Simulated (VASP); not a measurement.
# NaLa16O24 (a cell with a defect) in VASP: single point with LDA

Aim: the single point of NaLa16O24 (a cell with a defect) with LDA.

All numbers are computed with VASP 6.6.1; they aren't measurements. Logs are shortened: lines on timing, memory, paths and dates and some standing lists are left out, and cuts for length are marked.

## (1) The cell of the first run

The cell holds a defect, 41 atoms: a = 7.881 Å, b = 7.881 Å, c = 12.376 Å, α = 90.00°, β = 90.00°, γ = 120.00°.

## (2) Single point, LDA, collinear spin

Contents of INCAR:

```
SYSTEM = NaLa16O24
PREC     = Accurate       ! precision mode
ENCUT    = 520            ! plane-wave cutoff, eV
EDIFF    = 1E-6           ! SCF threshold, eV
ISMEAR   = -1             ! smearing method
SIGMA    = 0.01           ! smearing width, eV
LREAL    = Auto         
LASPH    = .True.         ! aspherical terms in the spheres
NELM     = 200            ! most SCF steps
ALGO     = Normal         ! electronic algorithm
ISIF     = 2              ! what is computed and relaxed
LWAVE    = .False.        ! write WAVECAR
LCHARG   = .False.        ! write CHGCAR
ISPIN    = 2              ! spin polarisation
MAGMOM   = 0.03 0.02 0 0.01 0.04 0.03 0.01 0.01 0.03 0.04 0.01 0.01 0.02 0.03 0.01 0 0.02 0 0 0 0 0 0.02 0.01 0 0 0 0 0.01 0.02 0 0 0 0 0 0.02 0 0 0 0 0 ! initial moments
LORBIT   = 11             ! projections on sites
NUPDOWN  = 1.0            ! fixed moment
LMAXMIX  = 6              ! l up to which the mixer works
NBANDS   = 194            ! bands
GGA_COMPAT= .False.
```

Contents of KPOINTS:

```
Automatic mesh
0
Gamma
  1 1 1
  0.25 0.25 0.25
```

Contents of POSCAR:

```
NaLa16O24
1.0
    7.8811453734     -0.0000000579      0.0000000000
   -3.9405726366      6.8252721332      0.0000000000
    0.0000000000      0.0000000000     12.3757188360
La O Na
16 24 1
Direct
    0.3501307045      0.1679472515      0.3805429525
    0.1699463911      0.3447182551      0.1127064510
    0.3284459581      0.1629642771      0.8762535083
    0.1621818980      0.3293535240      0.6195889239
    0.3356162899      0.6688382432      0.3746960744
    0.1782613172      0.8290875283      0.1196969345
    0.3335466518      0.6643466743      0.8696436233
    0.1613664496      0.8351861900      0.6244735575
    0.8193129346      0.1696961382      0.3805227594
    0.6619299358      0.3299754991      0.1255039161
    0.8363347667      0.1635860941      0.8754960093
    0.6640720329      0.3344325782      0.6303685151
    0.8277062318      0.6541329717      0.3873662911
    0.6473803792      0.8307440284      0.1196012504
    0.8354350582      0.6693885898      0.8803884833
    0.6690946693      0.8355974831      0.6237166764
    0.3203128097      0.1651374149      0.1730486229
    0.1592601350      0.3234671883      0.3325033236
    0.0013805302      0.0051288356     -0.0104075440
    0.3318518092      0.1645677804      0.6793121507
    0.1646631161      0.3335229502      0.8189163784
   -0.0037181647     -0.0064522525      0.5104106272
    0.3263575338      0.6533623610      0.1831238208
    0.1530120780      0.8324285780      0.3263751191
    0.0145393032      0.5069851079     -0.0004970536
    0.3332354976      0.6645401224      0.6694944365
    0.1644977425      0.8332620744      0.8218103263
   -0.0168195134      0.4918018128      0.5005223186
    0.8446620543      0.1663605829      0.1737621818
    0.6712715560      0.3454263764      0.3170769037
    0.4921853656     -0.0149607498      0.0010232263
    0.8331337727      0.1655558112      0.6780931183
    0.6643923890      0.3341610614      0.8305185062
    0.5050927694      0.0133469333      0.4990590712
    0.8382660528      0.6750649483      0.1677074516
    0.6773023608      0.8336033640      0.3271468385
    0.4897946221      0.5078635930     -0.0001858148
    0.8327749057      0.6650825239      0.6810822296
    0.6658213198      0.8342260569      0.8206754573
    0.5077310354      0.4910434440      0.5004069394
   -0.0012482070     -0.0004355429      0.2500530364
```

Potentials or basis: VASP PAW LDA potentials, release 64 (La, O, Na_pv).

Run with:

```sh
$ cat potpaw_LDA.64/La/POTCAR potpaw_LDA.64/O/POTCAR potpaw_LDA.64/Na_pv/POTCAR > POTCAR
$ mpirun -np 1 vasp_std > vasp.out
```

OUTCAR:

```text
SYSTEM = NaLa16O24
   PREC = Accurate
   ENCUT = 520
   EDIFF = 1E-6
   ISMEAR = -1
   LREAL = Auto
   LASPH = .True.
   NELM = 200
   ISIF = 2
   ISPIN = 2
   LORBIT = 11
   NUPDOWN = 1.0

 ion  position               nearest neighbor table
   1  0.350  0.168  0.381-  30 2.33  24 2.40  18 2.44  34 2.57  17 2.58  40 2.66  41 2.89
   2  0.170  0.345  0.113-  23 2.28  29 2.35  17 2.38  25 2.58  37 2.59  18 2.72  19 2.77  41 2.90

   3  0.328  0.163  0.876-  27 2.35  33 2.36  21 2.39  20 2.44  19 2.64  31 2.80  37 2.81
   4  0.162  0.329  0.620-  32 2.36  26 2.37  20 2.40  21 2.47  22 2.66  28 2.76  40 2.78
   5  0.336  0.669  0.375-  23 2.37  36 2.41  18 2.41  24 2.44  34 2.81
   6  0.178  0.829  0.120-  23 2.35  17 2.40  35 2.40  24 2.57  31 2.60  25 2.65  41 2.88
   7  0.334  0.664  0.870-  21 2.34  39 2.35  27 2.38  26 2.48  37 2.67  25 2.71  31 2.73
   8  0.161  0.835  0.624-  20 2.35  38 2.35  26 2.40  27 2.44  22 2.62  28 2.80  34 2.81
   9  0.819  0.170  0.381-  30 2.35  36 2.40  18 2.40  29 2.57  34 2.60  28 2.65  41 2.88
  10  0.662  0.330  0.126-  30 2.37  17 2.41  35 2.41  29 2.44  31 2.81
  11  0.836  0.164  0.875-  21 2.35  39 2.35  33 2.40  32 2.44  19 2.62  25 2.80  31 2.82
  12  0.664  0.334  0.630-  38 2.34  20 2.35  32 2.38  33 2.48  40 2.67  28 2.71  34 2.73
  13  0.828  0.654  0.387-  30 2.28  24 2.35  36 2.37  28 2.58  40 2.59  35 2.72  22 2.77  41 2.91

  14  0.647  0.831  0.120-  23 2.33  29 2.40  35 2.44  31 2.57  36 2.58  37 2.66  41 2.89
  15  0.835  0.669  0.880-  27 2.36  33 2.37  39 2.40  38 2.47  19 2.66  25 2.76  37 2.79
  16  0.669  0.836  0.624-  32 2.35  26 2.36  38 2.39  39 2.44  22 2.64  34 2.80  40 2.80
  17  0.320  0.165  0.173-   2 2.38   6 2.40  10 2.41   1 2.58
  18  0.159  0.323  0.333-   9 2.40   5 2.41   1 2.44   2 2.72
  19  0.001  0.005  0.990-  11 2.62   3 2.64  15 2.66   2 2.77
  20  0.332  0.165  0.679-  12 2.35   8 2.35   4 2.40   3 2.44
  21  0.165  0.334  0.819-   7 2.34  11 2.35   3 2.39   4 2.47
  22  0.996  0.994  0.510-   8 2.62  16 2.64   4 2.66  13 2.77
  23  0.326  0.653  0.183-   2 2.28  14 2.33   6 2.35   5 2.37
  24  0.153  0.832  0.326-  13 2.35   1 2.40   5 2.44   6 2.57
  25  0.015  0.507  1.000-   2 2.58   6 2.65   7 2.71  15 2.76  11 2.80
  26  0.333  0.665  0.669-  16 2.36   4 2.37   8 2.40   7 2.48
  27  0.164  0.833  0.822-   3 2.35  15 2.36   7 2.38   8 2.44
  28  0.983  0.492  0.501-  13 2.58   9 2.65  12 2.71   4 2.76   8 2.80
  29  0.845  0.166  0.174-   2 2.35  14 2.40  10 2.44   9 2.57
  30  0.671  0.345  0.317-  13 2.28   1 2.33   9 2.35  10 2.37
  31  0.492  0.985  0.001-  14 2.57   6 2.60   7 2.73   3 2.80  10 2.81  11 2.82
  32  0.833  0.166  0.678-  16 2.35   4 2.36  12 2.38  11 2.44
  33  0.664  0.334  0.831-   3 2.36  15 2.37  11 2.40  12 2.48
  34  0.505  0.013  0.499-   1 2.57   9 2.60  12 2.73  16 2.80   5 2.81   8 2.81
  35  0.838  0.675  0.168-   6 2.40  10 2.41  14 2.44  13 2.72
  36  0.677  0.834  0.327-  13 2.37   9 2.40   5 2.41  14 2.58
  37  0.490  0.508  1.000-   2 2.59  14 2.66   7 2.67  15 2.79   3 2.81
  38  0.833  0.665  0.681-  12 2.34   8 2.35  16 2.39  15 2.47
  39  0.666  0.834  0.821-   7 2.35  11 2.35  15 2.40  16 2.44
  40  0.508  0.491  0.500-  13 2.59   1 2.66  12 2.67   4 2.78  16 2.80
  41  0.999  1.000  0.250-   9 2.88   6 2.88  14 2.89   1 2.89   2 2.90  13 2.91

  LATTYP: Found a hexagonal cell.
 ALAT       =     7.8811453734
 C/A-ratio  =     1.5702944496

  Lattice vectors:

 A1 = (   7.8811453734,  -0.0000000579,   0.0000000000)
 A2 = (  -3.9405726366,   6.8252721332,   0.0000000000)
 A3 = (   0.0000000000,   0.0000000000,  12.3757188360)

Analysis of symmetry for initial positions (statically):
=====================================================================
 Subroutine PRICEL returns:
 Original cell was already a primitive cell.

 Routine SETGRP: Setting up the symmetry group for a
 hexagonal supercell.

 Subroutine GETGRP returns: Found  1 space group operations
 (whereof  1 operations were pure point group operations)
 out of a pool of 24 trial point group operations.

The static configuration has the point symmetry C_1 .

Analysis of symmetry for dynamics (positions and initial velocities):
=====================================================================
 Subroutine PRICEL returns:
 Original cell was already a primitive cell.

 Routine SETGRP: Setting up the symmetry group for a
 hexagonal supercell.

 Subroutine GETGRP returns: Found  1 space group operations
 (whereof  1 operations were pure point group operations)
 out of a pool of 24 trial point group operations.

The dynamic configuration has the point symmetry C_1 .

[... 172 lines left out ...]
   LREAL  =      T    real-space projection
   EDIFFG = 0.1E-04   stopping-criterion for IOM
   NSW    =      0    number of steps for IOM
   IBRION =     -1    ionic relax: 0-MD 1-quasi-New 2-CG
   NFREE  =      0    steps in history (QN), initial steepest desc. (CG)
   ISIF   =      2    stress and relaxation
   ISYM   =      2    0-nonsym 1-usesym 2-fastsym
   POTIM  = 0.5000    time-step for ionic-motion
   TEBEG  =    0.0;   TEEND  =   0.0 temperature during run
   PSTRESS=    0.0 pullay stress
   NELECT =     327.0000    total number of electrons
   NUPDOWN=       1.0000    fix difference up-down
   EMIN   =  10.00;   EMAX   =-10.00  energy-range for DOS
   EFERMI =   0.00;   METHOD = LEGACY
   ISMEAR =    -1;   SIGMA  =   0.01  broadening in eV -4-tet -1-fermi 0-gaus
   EFERMI_NEDOS =   21; number of points for ismear=-14 and -15
   IALGO  =     38    algorithm
   IMIX   =      4    mixing-type and parameters
     AMIX     =   0.40;   BMIX     =  1.00
     AMIX_MAG =   1.60;   BMIX_MAG =  1.00
  volume/ion in A,a.u.               =      16.24       109.57
  Fermi-wavevector in a.u.,A,eV,Ry     =   1.291707  2.440973 22.701432  1.668508
  Thomas-Fermi vector in A             =   2.423461
   LORBIT       =     11    0 simple, 1 ext, 2 COOP (PROOUT), +10 PAW based schemes
   GGA     = CA    functional components
   LHFCALC =     F    Hartree Fock is set to
   AEXX    =    0.0000 exact exchange contribution
   IVDW    =     0    specifies the selected vdW correction
   LEPSILON=     F    determine dielectric tensor
   LRPA    =     F    only Hartree local field effects (RPA)
 spin polarized calculation
  energy-cutoff  :      520.00
  volume of cell :      665.70
 maximum number of plane-waves:     17910
 NGX is ok and might be reduce to    60
   NGX = 29   NGY = 29   NGZ = 47

 number of electron     327.0000008 magnetization       1.0000363

 Free energy of the ion-electron system (eV)
  ---------------------------------------------------
  ext. energy  EPLUGINS =         0.00000000
  ---------------------------------------------------
  free energy    TOTEN  =      -365.84265005 eV

  energy without entropy =     -365.84265004  energy(sigma->0) =     -365.84265005

 E-fermi :   5.8087     XC(G=0): -10.9530

 val. band max:        9.1536342127   @ k =  -0.2500  -0.2500   0.2500
 cond. band min:       9.3295621128   @ k =   0.5000   0.2500   0.2500
 fundamental gap:      0.1759279002
 Fermi energy:         9.3152983182

 spin component 1

 k-point     1 :       0.2500    0.2500    0.2500
  band No.  band energies     occupation
      1     -24.0265      1.00000
      2     -24.0013      1.00000
      3     -23.9092      1.00000
      4     -23.8973      1.00000
      5     -23.8672      1.00000
      6     -23.8426      1.00000
[... 1057 lines left out ...]
    174      10.1233      0.00000
    175      10.1382      0.00000
 Fermi energy:         5.8087422264

 spin component 2

 k-point     1 :       0.2500    0.2500    0.2500
  band No.  band energies     occupation
      1     -23.9997      1.00000
      2     -23.9736      1.00000
      3     -23.8986      1.00000
      4     -23.8760      1.00000
      5     -23.8472      1.00000
      6     -23.8298      1.00000
[... 1057 lines left out ...]
    174      10.1398      0.00000
    175      10.1674      0.00000
 [bands above 175 left out]

------------------------ aborting loop because EDIFF is reached ----------------------------------------

  FORCE on cell =-STRESS in cart. coord.  units (eV):
  Direction    XX          YY          ZZ          XY          YZ          ZX
  --------------------------------------------------------------------------------------
  -------------------------------------------------------------------------------------
  Total      -29.0185755    -28.7202550    -27.4087310      1.3414337      0.0932216     -1.0104861
  in kB      -69.8404339    -69.1224513    -65.9659421      3.2284946      0.2243611     -2.4319865
  external PRESSURE =     -68.3096091 kB  Pullay stress =       0.0000000 kB

 VOLUME and BASIS-vectors are now :
 -----------------------------------------------------------------------------
  energy-cutoff  :      520.00
  volume of cell :      665.70
      direct lattice vectors                 reciprocal lattice vectors
     7.881145373 -0.000000058  0.000000000     0.126885111  0.073257152  0.000000000
    -3.940572637  6.825272133  0.000000000     0.000000001  0.146514305  0.000000000
     0.000000000  0.000000000 12.375718836     0.000000000  0.000000000  0.080803387

 POSITION                                       TOTAL-FORCE (eV/Angst)
 -----------------------------------------------------------------------------------
      2.09762      1.14629      4.70949        -0.179228      0.127585     -0.074411
     -0.01902      2.35280      1.39482         0.048999     -0.018216      0.118055
      1.94636      1.11228     10.84427        -0.146526      0.034496     -0.237787
     -0.01966      2.24793      7.66786         0.093517     -0.097900      0.226749
      0.00944      4.56500      4.63713        -0.119078     -0.091226     -0.164443
     -1.86218      5.65875      1.48134        -0.027149     -0.148223      0.069735
[... 33 lines left out ...]
      2.06651      3.35151      6.19290         0.057689     -0.013386     -0.034235
      3.93245      6.82230      3.09459         0.004454     -0.004268      0.000908
 -----------------------------------------------------------------------------------
    total drift:                                0.001541      0.001684      0.007957

  FREE ENERGIE OF THE ION-ELECTRON SYSTEM (eV)
  ---------------------------------------------------
  free  energy   TOTEN  =      -365.8426500531 eV

  energy  without entropy=     -365.8426500384  energy(sigma->0) =     -365.84265005

 total charge

# of ion       s       p       d       f       tot
--------------------------------------------------
    1        2.033   5.676   0.665   0.252   8.626
    2        2.037   5.682   0.675   0.279   8.674
    3        2.035   5.679   0.654   0.250   8.618
    4        2.033   5.680   0.636   0.246   8.595
    5        2.030   5.669   0.636   0.238   8.573
    6        2.033   5.676   0.668   0.254   8.631
[... 33 lines left out ...]
   40        1.547   3.355   0.000   0.000   4.902
   41        0.098   6.026   0.000   0.000   6.124
--------------------------------------------------
tot         69.935 178.679  10.506   4.035 263.154

 magnetization (x)

# of ion       s       p       d       f       tot
--------------------------------------------------
    1        0.000   0.001   0.038   0.018   0.057
    2        0.001  -0.000   0.009   0.016   0.026
    3        0.000   0.000   0.005   0.003   0.009
    4        0.000  -0.000   0.005   0.003   0.008
    5        0.000   0.000   0.039   0.022   0.061
    6        0.000   0.001   0.037   0.017   0.055
[... 33 lines left out ...]
   40       -0.000  -0.000   0.000   0.000  -0.000
   41        0.001   0.000   0.000   0.000   0.002
--------------------------------------------------
tot          0.006   0.059   0.287   0.174   0.526
```

Run time: 1.9 h. Hardware: 1 thread of Intel Xeon 8259CL, shared host; peak memory 1.3 GiB.

Results:

```
Free energy                                           : -365.8427 eV
Pressure                                              : -6.8 GPa
Largest force                                         : 0.282 eV/Å
Net moment                                            : 1.00 μB per cell
Site moments                                          : La +0.06, +0.03, +0.01 (each value once); O +0.01, -0.00, +0.00 (each value once); Na +0.00 μB
Valence electrons inside the program's atomic spheres : La 8.63, 8.67, 8.62, 8.60, 8.57 (each value once); O 4.99, 4.96, 4.90, 5.00, 5.03 (each value once); Na 6.12
```

Forces in eV/Å, atoms in the order of the input:
```
La  -0.179  0.128 -0.074
La   0.049 -0.018  0.118
La  -0.147  0.034 -0.238
La   0.094 -0.098  0.227
La  -0.119 -0.091 -0.164
La  -0.027 -0.148  0.070
La  -0.126  0.072 -0.165
La   0.085 -0.044  0.208
La   0.031  0.147 -0.076
La   0.124  0.086  0.162
La  -0.088  0.041 -0.206
La   0.125 -0.075  0.168
La  -0.050  0.020 -0.120
La   0.177 -0.126  0.071
La  -0.091  0.099 -0.225
La   0.144 -0.029  0.241
O   -0.033  0.000  0.058
O    0.132 -0.104  0.019
O   -0.012  0.036 -0.034
O   -0.111  0.081 -0.030
O    0.120 -0.052  0.009
O    0.014 -0.038  0.036
O   -0.025  0.186  0.002
O    0.120  0.079 -0.034
O    0.069  0.010  0.035
O   -0.121  0.053  0.017
O    0.108 -0.073 -0.001
O   -0.073 -0.011 -0.030
O   -0.122 -0.076  0.028
O    0.022 -0.190 -0.003
O   -0.007 -0.046  0.136
O   -0.104  0.071  0.001
O    0.118 -0.054 -0.013
O    0.006  0.050 -0.138
O   -0.134  0.110 -0.017
O    0.030  0.003 -0.061
O   -0.060  0.013  0.033
O   -0.110  0.057 -0.006
O    0.112 -0.084  0.032
O    0.058 -0.013 -0.034
Na   0.004 -0.004  0.001
```

Caveat: the k points lie up to 0.46 Å⁻¹ apart; spin-orbit coupling is left out, which moves the levels of the heavy elements; the total moment is fixed, so each spin has its own Fermi level and the state may be an excited one.
